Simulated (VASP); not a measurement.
# Mg3Zn (Fm-3m) in VASP: a series of runs

The runs below take Mg3Zn through single point, with PBEsol.

Program: VASP 6.6.1. These are calculated values, not measurements. Logs are shortened: lines on timing, memory, paths and dates and some standing lists are left out, and cuts for length are marked.

### 1 The cell of the first run

It takes space group Fm-3m (No. 225, cubic). Conventional cell: a = 6.867 Å, b = 6.867 Å, c = 6.867 Å, α = 90.00°, β = 90.00°, γ = 90.00°. Within 3.9 Å of Mg (site symmetry m-3m) lie 8 Mg at 2.97 Å and 6 Zn at 3.43 Å. Mg (site symmetry -43m) has 10 Mg at 2.97 to 3.43 Å and 4 Zn at 2.97 Å within 3.9 Å. Zn (site symmetry m-3m) has 14 Mg at 2.97 to 3.43 Å within 3.9 Å.

### 2 Single point, PBEsol

Input file INCAR:

```
PREC     = Accurate       # precision mode
ENCUT    = 520            # plane-wave cutoff, eV
EDIFF    = 1E-7           # SCF threshold, eV
ISMEAR   = 0              # smearing method
SIGMA    = 0.1            # smearing width, eV
LREAL    = False          # projectors in reciprocal space
LASPH    = True           # aspherical terms in the spheres
NELM     = 60             # most SCF steps
ALGO     = Normal         # electronic algorithm
ISIF     = 2              # what is computed and relaxed
LWAVE    = False          # write WAVECAR
LCHARG   = True           # write CHGCAR
GGA      = PS             # functional
LELF     = True           # ELF
LVHAR    = True         
NBANDS   = 17             # bands
```

Input file KPOINTS:

```
Automatic mesh
0
Gamma
  6 6 6
```

Input file POSCAR:

```
Mg3Zn
1.0
    0.0000000000      3.4337100000      3.4337100000
    3.4337100000      0.0000000000      3.4337100000
    3.4337100000      3.4337100000      0.0000000000
Mg Zn
3 1
Direct
    0.5000000000      0.5000000000      0.5000000000
    0.2500000000      0.2500000000      0.2500000000
    0.7500000000      0.7500000000      0.7500000000
    0.0000000000      0.0000000000      0.0000000000
```

Potentials or basis: VASP PAW PBE potentials, release 64 (Mg, Zn).

On the command line:

```sh
$ cat potpaw_PBE.64/Mg/POTCAR potpaw_PBE.64/Zn/POTCAR > POTCAR
$ mpirun -np 1 vasp_std > vasp.out
```

OUTCAR:

```text
PREC = Accurate
   ENCUT = 520
   EDIFF = 1E-7
   ISMEAR = 0
   LREAL = False
   LASPH = True
   NELM = 60
   ISIF = 2
   GGA = PS

 ion  position               nearest neighbor table
   1  0.500  0.500  0.500-   2 2.97   3 2.97   2 2.97   2 2.97   2 2.97   3 2.97   3 2.97   3 2.97

   2  0.250  0.250  0.250-   1 2.97   4 2.97   4 2.97   4 2.97   4 2.97   1 2.97   1 2.97   1 2.97
                             3 3.43   3 3.43   3 3.43   3 3.43   3 3.43   3 3.43
   3  0.750  0.750  0.750-   1 2.97   4 2.97   1 2.97   1 2.97   1 2.97   4 2.97   4 2.97   4 2.97
                             2 3.43   2 3.43   2 3.43   2 3.43   2 3.43   2 3.43
   4  0.000  0.000  0.000-   2 2.97   3 2.97   3 2.97   3 2.97   3 2.97   2 2.97   2 2.97   2 2.97

  LATTYP: Found a face centered cubic cell.
 ALAT       =     6.8674200000

  Lattice vectors:

 A1 = (   0.0000000000,   3.4337100000,   3.4337100000)
 A2 = (   3.4337100000,   0.0000000000,   3.4337100000)
 A3 = (   3.4337100000,   3.4337100000,   0.0000000000)

Analysis of symmetry for initial positions (statically):
=====================================================================
 Subroutine PRICEL returns:
 Original cell was already a primitive cell.

 Routine SETGRP: Setting up the symmetry group for a
 face centered cubic supercell.

 Subroutine GETGRP returns: Found 48 space group operations
[... 9 lines left out ...]

 Routine SETGRP: Setting up the symmetry group for a
 face centered cubic supercell.

 Subroutine GETGRP returns: Found 48 space group operations
[... 11 lines left out ...]
                                     Primitive cell

  volume of cell :      80.9694

  direct lattice vectors                    reciprocal lattice vectors
     0.000000000  3.433710000  3.433710000    -0.145615093  0.145615093  0.145615093
     3.433710000  0.000000000  3.433710000     0.145615093 -0.145615093  0.145615093
     3.433710000  3.433710000  0.000000000     0.145615093  0.145615093 -0.145615093

  length of vectors
     4.855999251  4.855999251  4.855999251     0.252212739  0.252212739  0.252212739

  position of ions in fractional coordinates (direct lattice)
     0.500000000  0.500000000  0.500000000
     0.250000000  0.250000000  0.250000000
     0.750000000  0.750000000  0.750000000
     0.000000000  0.000000000  0.000000000

  ion indices of the primitive-cell ions
   primitive index   ion index
                 1           1
                 2           2
                 3           3
                 4           4

----------------------------------------------------------------------------------------

 KPOINTS: Automatic mesh

Automatic generation of k-mesh.
 Grid dimensions read from file:
 generate k-points for:    6    6    6

 Generating k-lattice:

  Cartesian coordinates                     Fractional coordinates (reciprocal lattice)
    -0.024269182  0.024269182  0.024269182     0.166666667  0.000000000  0.000000000
     0.024269182 -0.024269182  0.024269182     0.000000000  0.166666667  0.000000000
     0.024269182  0.024269182 -0.024269182     0.000000000  0.000000000  0.166666667

  Length of vectors
     0.042035456  0.042035456  0.042035456

  Shift w.r.t. Gamma in fractional coordinates (k-lattice)
     0.000000000  0.000000000  0.000000000

 Subroutine IBZKPT returns following result:
 ===========================================

 Found     16 irreducible k-points:

 Following reciprocal coordinates:
            Coordinates               Weight
  0.000000  0.000000  0.000000      1.000000
  0.166667  0.000000  0.000000      8.000000
  0.333333  0.000000  0.000000      8.000000
  0.500000  0.000000  0.000000      4.000000
  0.166667  0.166667  0.000000      6.000000
  0.333333  0.166667  0.000000     24.000000
[... 8 lines left out ...]
 -0.333333  0.333333  0.166667     24.000000
 -0.333333  0.500000  0.166667     12.000000
   k-points           NKPTS =     16   k-points in BZ     NKDIM =     16   number of bands    NBANDS=     17
   number of dos      NEDOS =    301   number of ions     NIONS =      4
   total plane-waves  NPLWV =  46656
   dimension x,y,z NGX =    36 NGY =   36 NGZ =   36
   dimension x,y,z NGXF=    72 NGYF=   72 NGZF=   72
   ions per type =               3   1
   NGX,Y,Z   is equivalent  to a cutoff of  12.32, 12.32, 12.32 a.u.
   NGXF,Y,Z  is equivalent  to a cutoff of  24.65, 24.65, 24.65 a.u.
 SYSTEM =  unknown system
   PREC   = accura    normal or accurate (medium, high low for compatibility)
   ISTART =      0    job   : 0-new  1-cont  2-samecut
   ICHARG =      2    charge: 1-file 2-atom 10-const
   ISPIN  =      1    spin polarized calculation?
   LNONCOLLINEAR =      F non collinear calculations
   LSORBIT =      F    spin-orbit coupling
   LASPH  =      T    aspherical Exc in radial PAW
   ENCUT  =  520.0 eV  38.22 Ry    6.18 a.u.   9.03  9.03  9.03*2*pi/ulx,y,z
   NELM   =     60;   NELMIN=  2; NELMDL= -5     # of ELM steps
   EDIFF  = 0.1E-06   stopping-criterion for ELM
   LREAL  =      F    real-space projection
   EDIFFG = 0.1E-05   stopping-criterion for IOM
   NSW    =      0    number of steps for IOM
   IBRION =     -1    ionic relax: 0-MD 1-quasi-New 2-CG
   NFREE  =      0    steps in history (QN), initial steepest desc. (CG)
   ISIF   =      2    stress and relaxation
   ISYM   =      2    0-nonsym 1-usesym 2-fastsym
   POTIM  = 0.5000    time-step for ionic-motion
   TEBEG  =    0.0;   TEEND  =   0.0 temperature during run
   PSTRESS=    0.0 pullay stress
   NELECT =      18.0000    total number of electrons
   NUPDOWN=      -1.0000    fix difference up-down
   EMIN   =  10.00;   EMAX   =-10.00  energy-range for DOS
   EFERMI =   0.00;   METHOD = LEGACY
   ISMEAR =     0;   SIGMA  =   0.10  broadening in eV -4-tet -1-fermi 0-gaus
   EFERMI_NEDOS =   21; number of points for ismear=-14 and -15
   IALGO  =     38    algorithm
   IMIX   =      4    mixing-type and parameters
     AMIX     =   0.40;   BMIX     =  1.00
     AMIX_MAG =   1.60;   BMIX_MAG =  1.00
  volume/ion in A,a.u.               =      20.24       136.60
  Fermi-wavevector in a.u.,A,eV,Ry     =   0.991727  1.874092 13.381630  0.983522
  Thomas-Fermi vector in A             =   2.123489
   LORBIT       =      0    0 simple, 1 ext, 2 COOP (PROOUT), +10 PAW based schemes
   GGA     = PS    functional components
   LHFCALC =     F    Hartree Fock is set to
   AEXX    =    0.0000 exact exchange contribution
   IVDW    =     0    specifies the selected vdW correction
   LEPSILON=     F    determine dielectric tensor
   LRPA    =     F    only Hartree local field effects (RPA)
 non-spin polarized calculation
 Gauss-broadening in eV      SIGMA  =   0.10
  energy-cutoff  :      520.00
  volume of cell :       80.97
 maximum number of plane-waves:      2202
   NGX = 19   NGY = 19   NGZ = 19

 number of electron      18.0000017 magnetization

 Free energy of the ion-electron system (eV)
  ---------------------------------------------------
  ext. energy  EPLUGINS =         0.00000000
  ---------------------------------------------------
  free energy    TOTEN  =        -6.67930511 eV

  energy without entropy =       -6.66936847  energy(sigma->0) =       -6.67433679

 E-fermi :   2.8456     XC(G=0):  -9.2693

 val. band max:        2.8370240139   @ k =   0.3333   0.3333   0.0000
 cond. band min:       2.9155187981   @ k =   0.5000   0.1667   0.0000
 fundamental gap:      0.0784947842
 Fermi energy:         2.8456356235

 k-point     1 :       0.0000    0.0000    0.0000
  band No.  band energies     occupation
      1      -4.9895      2.00000
      2      -4.3291      2.00000
      3      -4.3291      2.00000
      4      -4.3291      2.00000
      5      -4.2752      2.00000
      6      -4.2752      2.00000
[... 9 lines left out ...]
     16       6.9175      0.00000
     17       6.9175      0.00000

 k-point     2 :       0.1667    0.0000    0.0000
  band No.  band energies     occupation
      1      -4.7276      2.00000
      2      -4.3286      2.00000
      3      -4.3238      2.00000
      4      -4.3238      2.00000
      5      -4.2762      2.00000
      6      -4.2762      2.00000
[... 9 lines left out ...]
     16       6.7263      0.00000
     17       8.3146      0.00000

 k-point     3 :       0.3333    0.0000    0.0000
  band No.  band energies     occupation
      1      -4.3743      2.00000
      2      -4.3174      2.00000
      3      -4.3174      2.00000
      4      -4.2737      2.00000
      5      -4.2737      2.00000
      6      -3.8972      2.00000
[... 9 lines left out ...]
     16       8.5180      0.00000
     17      11.6647      0.00000

 k-point     4 :       0.5000    0.0000    0.0000
  band No.  band energies     occupation
      1      -4.3719      2.00000
      2      -4.3168      2.00000
      3      -4.3168      2.00000
      4      -4.2698      2.00000
      5      -4.2698      2.00000
      6      -2.8221      2.00000
[... 9 lines left out ...]
     16      10.0459      0.00000
     17      10.0459      0.00000
[... 183 lines left out ...]
      1      -4.3426      2.00000
      2      -4.3211      2.00000
      3      -4.3130      2.00000
      4      -4.2966      2.00000
      5      -4.2692      2.00000
      6      -3.2163      2.00000
[... 9 lines left out ...]
     16       9.2486      0.00000
     17      10.1964      0.00000

 k-point    15 :      -0.3333    0.3333    0.1667
  band No.  band energies     occupation
      1      -4.3380      2.00000
      2      -4.3272      2.00000
      3      -4.3084      2.00000
      4      -4.2922      2.00000
      5      -4.2722      2.00000
      6      -2.2321      2.00000
[... 9 lines left out ...]
     16      10.1535      0.00000
     17      10.8798      0.00000

 k-point    16 :      -0.3333    0.5000    0.1667
  band No.  band energies     occupation
      1      -4.3480      2.00000
      2      -4.3283      2.00000
      3      -4.3085      2.00000
      4      -4.2839      2.00000
      5      -4.2673      2.00000
      6      -1.8877      2.00000
[... 9 lines left out ...]
     16      10.7837      0.00000
     17      11.7527      0.00000

------------------------ aborting loop because EDIFF is reached ----------------------------------------

  FORCE on cell =-STRESS in cart. coord.  units (eV):
  Direction    XX          YY          ZZ          XY          YZ          ZX
  --------------------------------------------------------------------------------------
  -------------------------------------------------------------------------------------
  Total       -0.7378170     -0.7378170     -0.7378170     -0.0000000      0.0000000     -0.0000000
  in kB      -14.5995144    -14.5995144    -14.5995144     -0.0000000      0.0000000     -0.0000000
  external PRESSURE =     -14.5995144 kB  Pullay stress =       0.0000000 kB

 VOLUME and BASIS-vectors are now :
 -----------------------------------------------------------------------------
  energy-cutoff  :      520.00
  volume of cell :       80.97
      direct lattice vectors                 reciprocal lattice vectors
     0.000000000  3.433710000  3.433710000    -0.145615093  0.145615093  0.145615093
     3.433710000  0.000000000  3.433710000     0.145615093 -0.145615093  0.145615093
     3.433710000  3.433710000  0.000000000     0.145615093  0.145615093 -0.145615093

 POSITION                                       TOTAL-FORCE (eV/Angst)
 -----------------------------------------------------------------------------------
      3.43371      3.43371      3.43371         0.000000     -0.000000      0.000000
      1.71686      1.71686      1.71686         0.000000      0.000000      0.000000
      5.15057      5.15057      5.15057        -0.000000     -0.000000     -0.000000
      0.00000      0.00000      0.00000        -0.000000     -0.000000     -0.000000
 -----------------------------------------------------------------------------------
    total drift:                               -0.000000      0.000000      0.000000

  FREE ENERGIE OF THE ION-ELECTRON SYSTEM (eV)
  ---------------------------------------------------
  free  energy   TOTEN  =        -6.6793051081 eV

  energy  without entropy=       -6.6693684669  energy(sigma->0) =       -6.67433679
```

It took 35 s on 1 thread of Intel Xeon 8259CL, shared host; peak memory 0.21 GiB.

Results:

* Free energy: -6.6793 eV
* Pressure: -1.5 GPa
* Band gap on the k mesh: zero (band 9 reaches 3.84 eV, above the bottom of band 10 at 1.38 eV)

Levels at points of the mesh, in eV from the Fermi level:
| k point | band 6 | band 7 | band 8 | band 9 | band 10 | band 11 | band 12 | band 13 |
| --- | --- | --- | --- | --- | --- | --- | --- | --- |
| (0.00, 0.00, 0.00) | -7.12 | 0.99 | 0.99 | 0.99 | 1.78 | 1.81 | 1.81 | 1.81 |
| (0.50, 0.00, 0.00) | -5.67 | -5.13 | 0.31 | 0.31 | 0.95 | 0.95 | 1.22 | 2.06 |
| (0.50, 0.50, 0.00) | -4.94 | -4.35 | -1.73 | -1.73 | -1.47 | -0.33 | 6.54 | 6.54 |

Caveat: the PAW data sets were made with another functional, which shifts forces and pressure a little.

### 3 Single point, PBEsol

This run uses another cell than the first one, of 20.75 Å³/atom, 1.025 times its volume.

Input file INCAR:

```
SYSTEM = Mg3Zn
ALGO = Normal
EDIFF = 1E-6
ENCUT = 520
GGA = PS
ISIF = 2
ISMEAR = 0
LASPH = .True.
LCHARG = .False.
LREAL = .False.
LWAVE = .False.
NBANDS = 17
NELM = 60
PREC = Accurate
SIGMA = 0.1
```

Input file KPOINTS:

```
k-points
0
Gamma
  6 6 6
  0 0 0
```

Input file POSCAR:

```
Mg3Zn
1.0
    0.0000000000      3.4620890555      3.4620890555
    3.4620890555      0.0000000000      3.4620890555
    3.4620890555      3.4620890555      0.0000000000
Mg Zn
3 1
Direct
    0.5000000000      0.5000000000      0.5000000000
    0.2500000000      0.2500000000      0.2500000000
    0.7500000000      0.7500000000      0.7500000000
    0.0000000000      0.0000000000      0.0000000000
```

Potentials or basis: VASP PAW PBE potentials, release 64 (Mg, Zn).

On the command line:

```sh
$ cat potpaw_PBE.64/Mg/POTCAR potpaw_PBE.64/Zn/POTCAR > POTCAR
$ mpirun -np 1 vasp_std > vasp.out
```

Wall time 29 s (1 thread of Intel Xeon 8259CL, shared host); peak memory 0.21 GiB.

Results (log left out):

| Property | Result |
| --- | --- |
| Free energy | -6.6554 eV |
| Pressure | -2.3 GPa |
| Band gap on the k mesh | zero (band 9 reaches 3.71 eV, above the bottom of band 10 at 1.24 eV) |

Levels at points of the mesh, in eV from the Fermi level:
| k point | band 7 | band 8 | band 9 | band 10 | band 11 | band 12 |
| --- | --- | --- | --- | --- | --- | --- |
| (0.00, 0.00, 0.00) | 1.01 | 1.01 | 1.01 | 1.67 | 1.80 | 1.80 |
| (0.50, 0.00, 0.00) | -5.04 | 0.35 | 0.35 | 0.95 | 0.95 | 1.15 |
| (0.50, 0.50, 0.00) | -4.27 | -1.67 | -1.67 | -1.46 | -0.34 | 6.45 |

Caveat: the PAW data sets were made with another functional, which shifts forces and pressure a little.

[end of part 1 of 2]
